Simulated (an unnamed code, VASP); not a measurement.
**MgBr2 in two plane-wave programs**

Aim: how closely do two programs agree when they are given the same cell, functional and k mesh? The cell is taken from a series of runs on this material, whose earlier steps may have relaxed, scaled, displaced or heated it; both programs get it as it stands.

Calculated with the unnamed code; plane waves, with VASP 6.6.1 beside it; PBE.

**1. The structure**

The cell holds 3 atoms: 2 Br and 1 Mg. Cell: a = 3.881 Å, b = 3.881 Å, c = 18.020 Å, α = 90.0°, β = 90.0°, γ = 120.0°. Vacuum lies along c.

Coordinates:

```
Br Mg
1.0
     3.88132    0.00000    0.00000
    -1.94066    3.36132    0.00000
     0.00000    0.00000   18.02000
Br Mg
2 1
Direct
  0.00000 0.00000 0.58368
  0.66667 0.33333 0.41632
  0.33333 0.66667 0.50000
```

**2. VASP: single point, PBE**

With cell and atoms fixed, the geometry can't cause a difference; cores, projectors, grids and the points listed under the comparison can.

Lines of VASP's logs that name or quote its potential files are left out.

The input, INCAR:

```
SYSTEM = MgBr2
PREC = Accurate
ENCUT = 520
EDIFF = 1E-6
ISMEAR = 0
SIGMA = 0.01
LREAL = .False.
LASPH = .True.
NELM = 80
ALGO = Normal
ISIF = 2
LWAVE = .False.
LCHARG = .False.
GGA = PE
NBANDS = 15
```

The input, POSCAR:

```
MgBr2
1.0
    3.8813211263     -0.0000000029      0.0000000000
   -1.9406605606      3.3613226971      0.0000000000
    0.0000000000      0.0000000000     18.0200000000
Br Mg
2 1
Direct
    0.0000000000      0.0000000000      0.5836837474
    0.6666666667      0.3333333333      0.4163162526
    0.3333333333      0.6666666667      0.5000000000
```

The input, KPOINTS:

```
regular mesh
0
Gamma
  8 8 1
  0 0 0
```

The projector-augmented-wave data sets are Br and Mg (PBE family, release 64).

Started as:

```console
> mpirun -np 1 vasp_std > vasp.out
```

Numbers of over 12 decimals in the logs are rounded to 6 here.

Output:

```text
[banner, memory and clock lines left out]
POSCAR found type information on POSCAR BrMg
 POSCAR found :  2 types and       3 ions
 LDA part: xc-table for (Slater+PW92), standard interpolation
 POSCAR, INCAR and KPOINTS ok, starting setup
 FFT: planning ... GRIDC
 FFT: planning ... GRID_SOFT
 FFT: planning ... GRID
 WAVECAR not read
 entering main loop
N       E                     dE             d eps       ncg     rms          rms(c)
DAV:   1     0.115183125609E+03    0.11518E+03   -0.48185E+03   300   0.751E+02
DAV:   2     0.563441452165E+01   -0.10955E+03   -0.10126E+03   524   0.132E+02
DAV:   3    -0.921498906280E+01   -0.14849E+02   -0.14730E+02   384   0.597E+01
DAV:   4    -0.955094849054E+01   -0.33596E+00   -0.33568E+00   426   0.106E+01
DAV:   5    -0.955506180520E+01   -0.41133E-02   -0.41131E-02   377   0.122E+00    0.371E+00
DAV:   6    -0.934214663157E+01    0.21292E+00   -0.26427E-01   405   0.257E+00    0.236E+00
DAV:   7    -0.931406020454E+01    0.28086E-01   -0.18417E-01   398   0.214E+00    0.778E-01
DAV:   8    -0.931231836549E+01    0.17418E-02   -0.14333E-02   384   0.666E-01    0.597E-02
DAV:   9    -0.931231728773E+01    0.10778E-05   -0.67476E-04   405   0.170E-01    0.528E-02
DAV:  10    -0.931234289741E+01   -0.25610E-04   -0.38884E-05   412   0.366E-02    0.336E-02
DAV:  11    -0.931237923662E+01   -0.36339E-04   -0.21721E-05   363   0.311E-02    0.851E-03
DAV:  12    -0.931238966046E+01   -0.10424E-04   -0.39120E-06   412   0.136E-02    0.531E-03
DAV:  13    -0.931240416398E+01   -0.14504E-04   -0.57822E-07   333   0.423E-03    0.170E-03
DAV:  14    -0.931241425241E+01   -0.10088E-04   -0.43123E-07   339   0.376E-03    0.122E-03
DAV:  15    -0.931242640431E+01   -0.12152E-04   -0.65654E-07   328   0.324E-03    0.151E-03
DAV:  16    -0.931242693017E+01   -0.52586E-06   -0.75483E-08   346   0.114E-03
   1 F= -.93124269E+01 E0= -.93124269E+01  d E =-.421458E-11
```

Hardware: 1 MPI rank of an x86-64 processor (model not recorded), shared host.

OUTCAR, selected parts (step 2):

```text
 ion  position               nearest neighbor table
   1  0.000  0.000  0.584-   3 2.70   3 2.70   3 2.70
   2  0.667  0.333  0.416-   3 2.70   3 2.70   3 2.70
   3  0.333  0.667  0.500-   1 2.70   2 2.70   2 2.70   1 2.70   1 2.70   2 2.70

----------------------------------------------------------------------------------------

  volume of cell :     235.0956

  direct lattice vectors                    reciprocal lattice vectors
     3.881321126 -0.000000003  0.000000000     0.257644232  0.148750966  0.000000000
    -1.940660561  3.361322697  0.000000000     0.000000000  0.297501933  0.000000000
     0.000000000  0.000000000 18.020000000     0.000000000  0.000000000  0.055493896

 Following reciprocal coordinates:
            Coordinates               Weight
  0.000000  0.000000  0.000000      1.000000
  0.125000 -0.000000  0.000000      6.000000
  0.250000 -0.000000  0.000000      6.000000
  0.375000 -0.000000  0.000000      6.000000
  0.500000 -0.000000  0.000000      3.000000
  0.125000  0.125000  0.000000      6.000000
  0.250000  0.125000  0.000000     12.000000
  0.375000  0.125000  0.000000     12.000000
  0.250000  0.250000  0.000000      6.000000
  0.375000  0.250000  0.000000      6.000000
   k-points           NKPTS =     10   k-points in BZ     NKDIM =     10   number of bands    NBANDS=     15
   number of dos      NEDOS =    301   number of ions     NIONS =      3
   total plane-waves  NPLWV = 126000
   dimension x,y,z NGX =    30 NGY =   30 NGZ =  140
   dimension x,y,z NGXF=    60 NGYF=   60 NGZF=  280
   ions per type =               2   1
   NGX,Y,Z   is equivalent  to a cutoff of  12.85, 12.85, 12.92 a.u.
   NGXF,Y,Z  is equivalent  to a cutoff of  25.70, 25.70, 25.83 a.u.
 SYSTEM =  MgBr2
   PREC   = accura    normal or accurate (medium, high low for compatibility)
[...]
EFERMI_NEDOS =   21; number of points for ismear=-14 and -15
   IALGO  =     38    algorithm
   IMIX   =      4    mixing-type and parameters
     AMIX     =   0.40;   BMIX     =  1.00
     AMIX_MAG =   1.60;   BMIX_MAG =  1.00
  volume/ion in A,a.u.               =      78.37       528.83
  Fermi-wavevector in a.u.,A,eV,Ry     =   0.668395  1.263084  6.078431  0.446752
  Thomas-Fermi vector in A             =   1.743294
   LORBIT       =      0    0 simple, 1 ext, 2 COOP (PROOUT), +10 PAW based schemes
   GGA     = PE    functional components
   LHFCALC =     F    Hartree Fock is set to
   AEXX    =    0.0000 exact exchange contribution
   IVDW    =     0    specifies the selected vdW correction
   LEPSILON=     F    determine dielectric tensor
   LRPA    =     F    only Hartree local field effects (RPA)
 non-spin polarized calculation
 Gauss-broadening in eV      SIGMA  =   0.01
  energy-cutoff  :      520.00
  volume of cell :      235.10
 maximum number of plane-waves:      6347
 NGX is ok and might be reduce to    30
   NGX = 15   NGY = 15   NGZ = 67

 number of electron      15.9999996 magnetization

 Free energy of the ion-electron system (eV)
  ---------------------------------------------------
  PAW double counting   =       871.29271028     -807.41896416
  entropy T*S    EENTRO =        -0.00000000
  ext. energy  EPLUGINS =         0.00000000
  ---------------------------------------------------
  free energy    TOTEN  =        -9.31242693 eV

  energy without entropy =       -9.31242693  energy(sigma->0) =       -9.31242693

 E-fermi :  -4.8448

 val. band max:       -4.8866455475   @ k =   0.0000   0.0000   0.0000
 cond. band min:      -0.1286589083   @ k =   0.0000   0.0000   0.0000
 fundamental gap:      4.7579866392
 Fermi energy:        -4.8447539224

 k-point     1 :       0.0000    0.0000    0.0000
  band No.  band energies     occupation
      1     -18.3552      2.00000
      2     -17.8643      2.00000
      3      -7.5916      2.00000
      4      -5.2940      2.00000
      5      -5.1998      2.00000
      6      -5.1998      2.00000
      7      -4.8866      2.00000
      8      -4.8866      2.00000
      9      -0.1287      0.00000
     10       1.1283      0.00000
     11       2.2726      0.00000
     12       2.3091      0.00000
     13       3.3019      0.00000
     14       3.9842      0.00000
     15       3.9842      0.00000

 k-point     2 :       0.1250   -0.0000    0.0000
  band No.  band energies     occupation
      1     -18.2896      2.00000
      2     -17.8297      2.00000
      3      -7.5337      2.00000
      4      -5.7890      2.00000
      5      -5.3391      2.00000
      6      -5.3178      2.00000
      7      -5.1576      2.00000
      8      -4.9281      2.00000
      9       0.4093      0.00000
     10       1.6646      0.00000
     11       2.4053      0.00000
     12       2.4640      0.00000
     13       3.2048      0.00000
     14       3.8872      0.00000
     15       4.2810      0.00000

 k-point     3 :       0.2500   -0.0000    0.0000
  band No.  band energies     occupation
      1     -18.1186      2.00000
      2     -17.7496      2.00000
      3      -7.4967      2.00000
      4      -6.6923      2.00000
      5      -5.9516      2.00000
      6      -5.6159      2.00000
      7      -5.1812      2.00000
      8      -5.0607      2.00000
      9       1.1039      0.00000
     10       1.8606      0.00000
     11       2.7004      0.00000
     12       3.0439      0.00000
     13       3.5739      0.00000
     14       3.9543      0.00000
     15       4.4315      0.00000

------------------------ aborting loop because EDIFF is reached ----------------------------------------

  FORCE on cell =-STRESS in cart. coord.  units (eV):
  Direction    XX          YY          ZZ          XY          YZ          ZX
  --------------------------------------------------------------------------------------
  augment   -11.71588   -11.71590   -11.85307    -0.00001    -0.00000     0.00000
  -------------------------------------------------------------------------------------
  Total       -0.0576624     -0.0576624     -0.0545893     -0.0000000      0.0000000      0.0000000
  in kB       -0.3929697     -0.3929697     -0.3720263     -0.0000000      0.0000000      0.0000000
  external PRESSURE =      -0.3859886 kB  Pullay stress =       0.0000000 kB

 VOLUME and BASIS-vectors are now :
 -----------------------------------------------------------------------------
  energy-cutoff  :      520.00
  volume of cell :      235.10
      direct lattice vectors                 reciprocal lattice vectors
     3.881321126 -0.000000003  0.000000000     0.257644232  0.148750966  0.000000000
    -1.940660561  3.361322697  0.000000000     0.000000000  0.297501933  0.000000000
     0.000000000  0.000000000 18.020000000     0.000000000  0.000000000  0.055493896

 POSITION                                       TOTAL-FORCE (eV/Angst)
 -----------------------------------------------------------------------------------
      0.00000      0.00000     10.51798         0.000000     -0.000000     -0.017518
      1.94066      1.12044      7.50202        -0.000000      0.000000      0.017518
      0.00000      2.24088      9.01000         0.000000      0.000000      0.000000
 -----------------------------------------------------------------------------------
    total drift:                               -0.000000      0.000000     -0.000000

  FREE ENERGIE OF THE ION-ELECTRON SYSTEM (eV)
  ---------------------------------------------------
  free  energy   TOTEN  =        -9.3124269302 eV

  energy  without entropy=       -9.3124269302  energy(sigma->0) =       -9.31242693

[... 7 further parts left out ...]
```

**3. The unnamed code: single point, PBE**

The unnamed code runs on its default PAW (the set named soft_2) files.

The same cell, functional and mesh now go to the unnamed code, which takes its cutoff from its data sets.

The input, input.yaml:

```yaml
crystal:
  lattice:
    - [3.8813211263, -2.9e-09, 0.0]
    - [-1.9406605606, 3.3613226971, 0.0]
    - [0.0, 0.0, 18.02]
  atoms:
    - { symbol: Br, position: [0.0, 0.0, 0.5836837474] }
    - { symbol: Br, position: [0.6666666667, 0.3333333333, 0.4163162526] }
    - { symbol: Mg, position: [0.3333333333, 0.6666666667, 0.5] }
kpoints:
  mp_grid: { grid: [8, 8, 1] }
scf:
  occupations: { method: fixed }
hamiltonian:
  xc: pbe
  pseudopotentials: { kind: paw }
output:
  optics:
    e_range: [0, 12]
    de: 0.05
    sigma: 0.15
    nscf_kmesh: { grid: [15, 15, 1] }
    bands: { spectra_wanted_up_to: 12 }
```

Started as:

```console
> dft run input.yaml --threads 4 --pin off --max-ram 8192MiB --backend cpu --events-out ev --progress --plain --runs-dir out
```

Output:

```text
Engine: dft, x86_64-unknown-linux-gnu
Pseudopotentials: kind: paw
Pseudopotential: Br, paw, valence charge 7, recommended cutoff 420 eV (normal), Br.paw
Pseudopotential: Mg, paw, valence charge 10, recommended cutoff 420 eV (normal), Mg.paw
Functional definition: PBE
  parameter kappa = 0.804
  parameter beta = 0.066725
  exchange = pbe_x(kappa = kappa, mu = beta*pi^2/3)
  correlation = pbe_c(beta = beta)
Crystal: 3 atoms, lattice volume = 235.096 Å³
Basis set: ecut = 420 eV, 4645 PW (Γ)
Bands: 16, of which v1, the nominal top of the filled ones, is band 12 counted from 1 (11 counted from 0)
Symmetry: 12 space group operations
Space group: P-3m1 (ITA 164), of the structure as read, at distance tolerance 6.2e-5 Å
k-points: 10 of 64
Non-local potential: Br, projectors of the file, l = 0: 2, l = 1: 2, l = 2: 2
Non-local potential: Mg, projectors of the file, l = 0: 3, l = 1: 2, l = 2: 1
PAW form: soft (Blöchl's): semilocal exchange-correlation on the pseudo side does not see the compensation charge
PAW one-centre angular grid: Br, 110 points (default); XC on 64 Gauss nodes
PAW one-centre angular grid: Mg, 110 points (default); XC on 64 Gauss nodes
Initial density: superposition of atomic densities (neutral atoms: chi_scale 0, normalization atom), corrected by the library's trained network
Initial wavefunctions: pseudopotential atomic-orbital guess
Functional: x = pbe(κ = 0.804, μ = 0.219515), c = pbe(β = 0.066725)
SCF iter   1: F=—  HF=-7494.686182 eV  |F-HF|=—  |Δ(HF+E_count)|=         —  Δρ=4.42e-4  dr2=5.36e-4  ethr=1.77e-3  ⟨swp⟩=6.6  Hψ=942  notcnv=0  defer=17
preconditioner: auto → none  [insulator: Δε(μ)=4.762 eV  Ē_g=11.514 eV  n_scr=10 (ndim 8)  ℏωp=9.7 eV  f_vac=0.634  ε∞_Penn≈1.7]
SCF iter   2: F=—  HF=-7494.686421 eV  |F-HF|=—  |Δ(HF+E_count)|=   2.39e-4  Δρ=1.63e-4  dr2=3.56e-5  ethr=2.23e-6  ⟨swp⟩=4.1  Hψ=441  notcnv=0  defer=20
SCF iter   3: F=—  HF=-7494.686543 eV  |F-HF|=—  |Δ(HF+E_count)|=   1.22e-4  Δρ=5.36e-5  dr2=2.84e-6  ethr=1.48e-7  ⟨swp⟩=2.4  Hψ=252  notcnv=0  defer=20
SCF iter   4: F=—  HF=-7494.686567 eV  |F-HF|=—  |Δ(HF+E_count)|=   2.35e-5  Δρ=3.82e-6  dr2=1.91e-8  ethr=1.18e-8  ⟨swp⟩=2.5  Hψ=282  notcnv=0  defer=20
SCF iter   5: F=—  HF=-7494.686547 eV  |F-HF|=—  |Δ(HF+E_count)|=   1.94e-5  Δρ=1.09e-6  dr2=1.17e-8  ethr=7.94e-11  ⟨swp⟩=2.6  Hψ=314  notcnv=0  defer=19
SCF iter   6: F=—  HF=-7494.686547 eV  |F-HF|=—  |Δ(HF+E_count)|=   3.19e-9  Δρ=3.31e-7  dr2=3.87e-10  ethr=4.88e-11  ⟨swp⟩=2.0  Hψ=216  notcnv=0  defer=19
SCF iter   7: F=-7494.686547 eV  HF=-7494.686547 eV  |F-HF|=5.09e-11  |Δ(HF+E_count)|=  4.47e-10  Δρ=8.56e-8  dr2=9.08e-12  ethr=1.00e-12  ⟨swp⟩=9.6  Hψ=1048  notcnv=0
SCF 1 converged in 7 iterations: F = -7494.686547 eV  dr2 = 9.08e-12
  greatest PAW one-centre occupation: 1.000 electrons in one spin orbital (limit 2), on the Mg atom at site 2 (counted from 0), in its partial waves of l = 0
NSCF: frozen V_eff on 27 k-points
NSCF: frozen V_eff on 1 k-points
[...]
output.optics: what the bands over the 41 summed would add to eps1, eps2 and the energy-loss function is held between a lower and an upper bound (9 Lanczos steps). eps1, eps2 and their loss function (loss_summed_bands) are given on every row as the summed bands alone make them. Along an axis, on a row where the two bounds hold the loss function to about 1 % of the greater of itself and 0.5 % of |1/eps|, its cell (loss_completed) is given, with the completed eps1 and eps2 that it is formed of (a cell that is left empty reads nan in the table and null in the record). The two bounds hold it so along every axis on all 241 rows up to 12.000 eV. [rest of the remark cut]
SCF converged after 7 iterations
Free energy (F): -7494.686547 eV
Harris-Foulkes:  -7494.686547 eV  (|F-HF|=5.09e-11)
Internal energy: -7494.686547 eV  (E = F + TS)
E sigma→0 (E₀):  -7494.686547 eV
Fermi energy:    -4.046526 eV
--- Per-component energies (eV) ---
  E_band       = -559.002455
  E_kinetic    = 343.256059
  E_local      = -8960.729408  (includes V_loc(G=0)·N_el)
  E_nonlocal   = 235.970452
  E_hartree    = 4060.019286
  E_xc         = -558.429430
  E_vxc        = -245.090305  (∫ρ·V_xc dr)
  E_paw        = -4786.291070  (= ΣΔE_a)
  E_vpaw       = -52.447686  (= ΣTr[D̂ρ^β])
  E_aug_tail   = -0.000006  (compensation charges beyond the density's cutoff)
  E_ewald      = 2171.517569
  E_smearing   = -0.000000  (= −TS)
  E_closure    = -0.000000  (closes the sum)
  Σ components = -7494.686547   (vs F -7494.686547, Δ=0.00e0)
--- Band table (eV; the first three rows and the last of 10) ---
  k-point 0: bands = [... 8 lower, -4.3607, -4.3607, -4.0465, -4.0465, 0.7205, 1.9747, 3.1177, 3.1344]
  k-point 1: bands = [... 8 lower, -4.4993, -4.4779, -4.3174, -4.0884, 1.2587, 2.5099, 3.2470, 3.2941]
  k-point 2: bands = [... 8 lower, -5.1117, -4.7750, -4.3411, -4.2214, 1.9575, 2.7049, 3.5333, 3.8884]
  k-point 9: bands = [... 8 lower, -6.0692, -5.5009, -4.6844, -4.5193, 2.2352, 4.0107, 4.1385, 4.9489]
```

Elapsed: 8.2 s, on 4 threads of Intel Xeon Platinum 8559C (Emerald Rapids), shared host; peak memory 1.1 GiB.

Reading the cycles: dr2 is the Hartree energy of the density residual (eV), the measure of convergence; HF is the Harris–Foulkes estimate of the energy, which meets the free energy F at convergence.

**4. Comparison**

Known differences besides the potentials themselves: fixed occupations in the unnamed code, narrow Gaussian smearing in VASP; the data sets hold 24 valence electrons in the unnamed code (on its default PAW (the set named soft_2) files) and 16 in VASP; the cutoff is 420 eV in the unnamed code and 520 eV in VASP. Total energies have different zeros and are not compared.

The two programs side by side:

```tsv
quantity	unnamed code	VASP	difference
gap on the k mesh (eV)	4.767	4.758	+0.009
```

A gap on the mesh is an upper bound, since the band edges may lie between its points. Where the cell holds vacuum, a pressure given here is an average over it and none of the material.

**5. Outcome**

| Quantity | Value |
| --- | --- |
| difference in gap on the k mesh (single point, PBE) | 0.0091 eV |

What this shows: The difference in gap on the k mesh is 0.0091 eV (single point, PBE), within the 0.08 eV picked in this series as the mark of a large difference. The data sets hold unlike numbers of valence electrons (24 in the unnamed code and 16 in VASP), so part of the differences may come from the potentials. How closely two codes agree says nothing of how well the functional describes the real material.

[Lines on the potential files, build, host, timing and source positions are cut from VASP's logs without a mark.]

[Logs are printed without paths, hosts, clocks, repeated set-up lines and the standing remarks that a program may print on its own settings, such as how far it seeks lower states.]

[Hosts, paths, dates, database ids (printed as entryN), source tags and the programs' standing remarks are cut or masked in the printed files.]

[VASP runs that did not converge can be left out without a line of their own.]
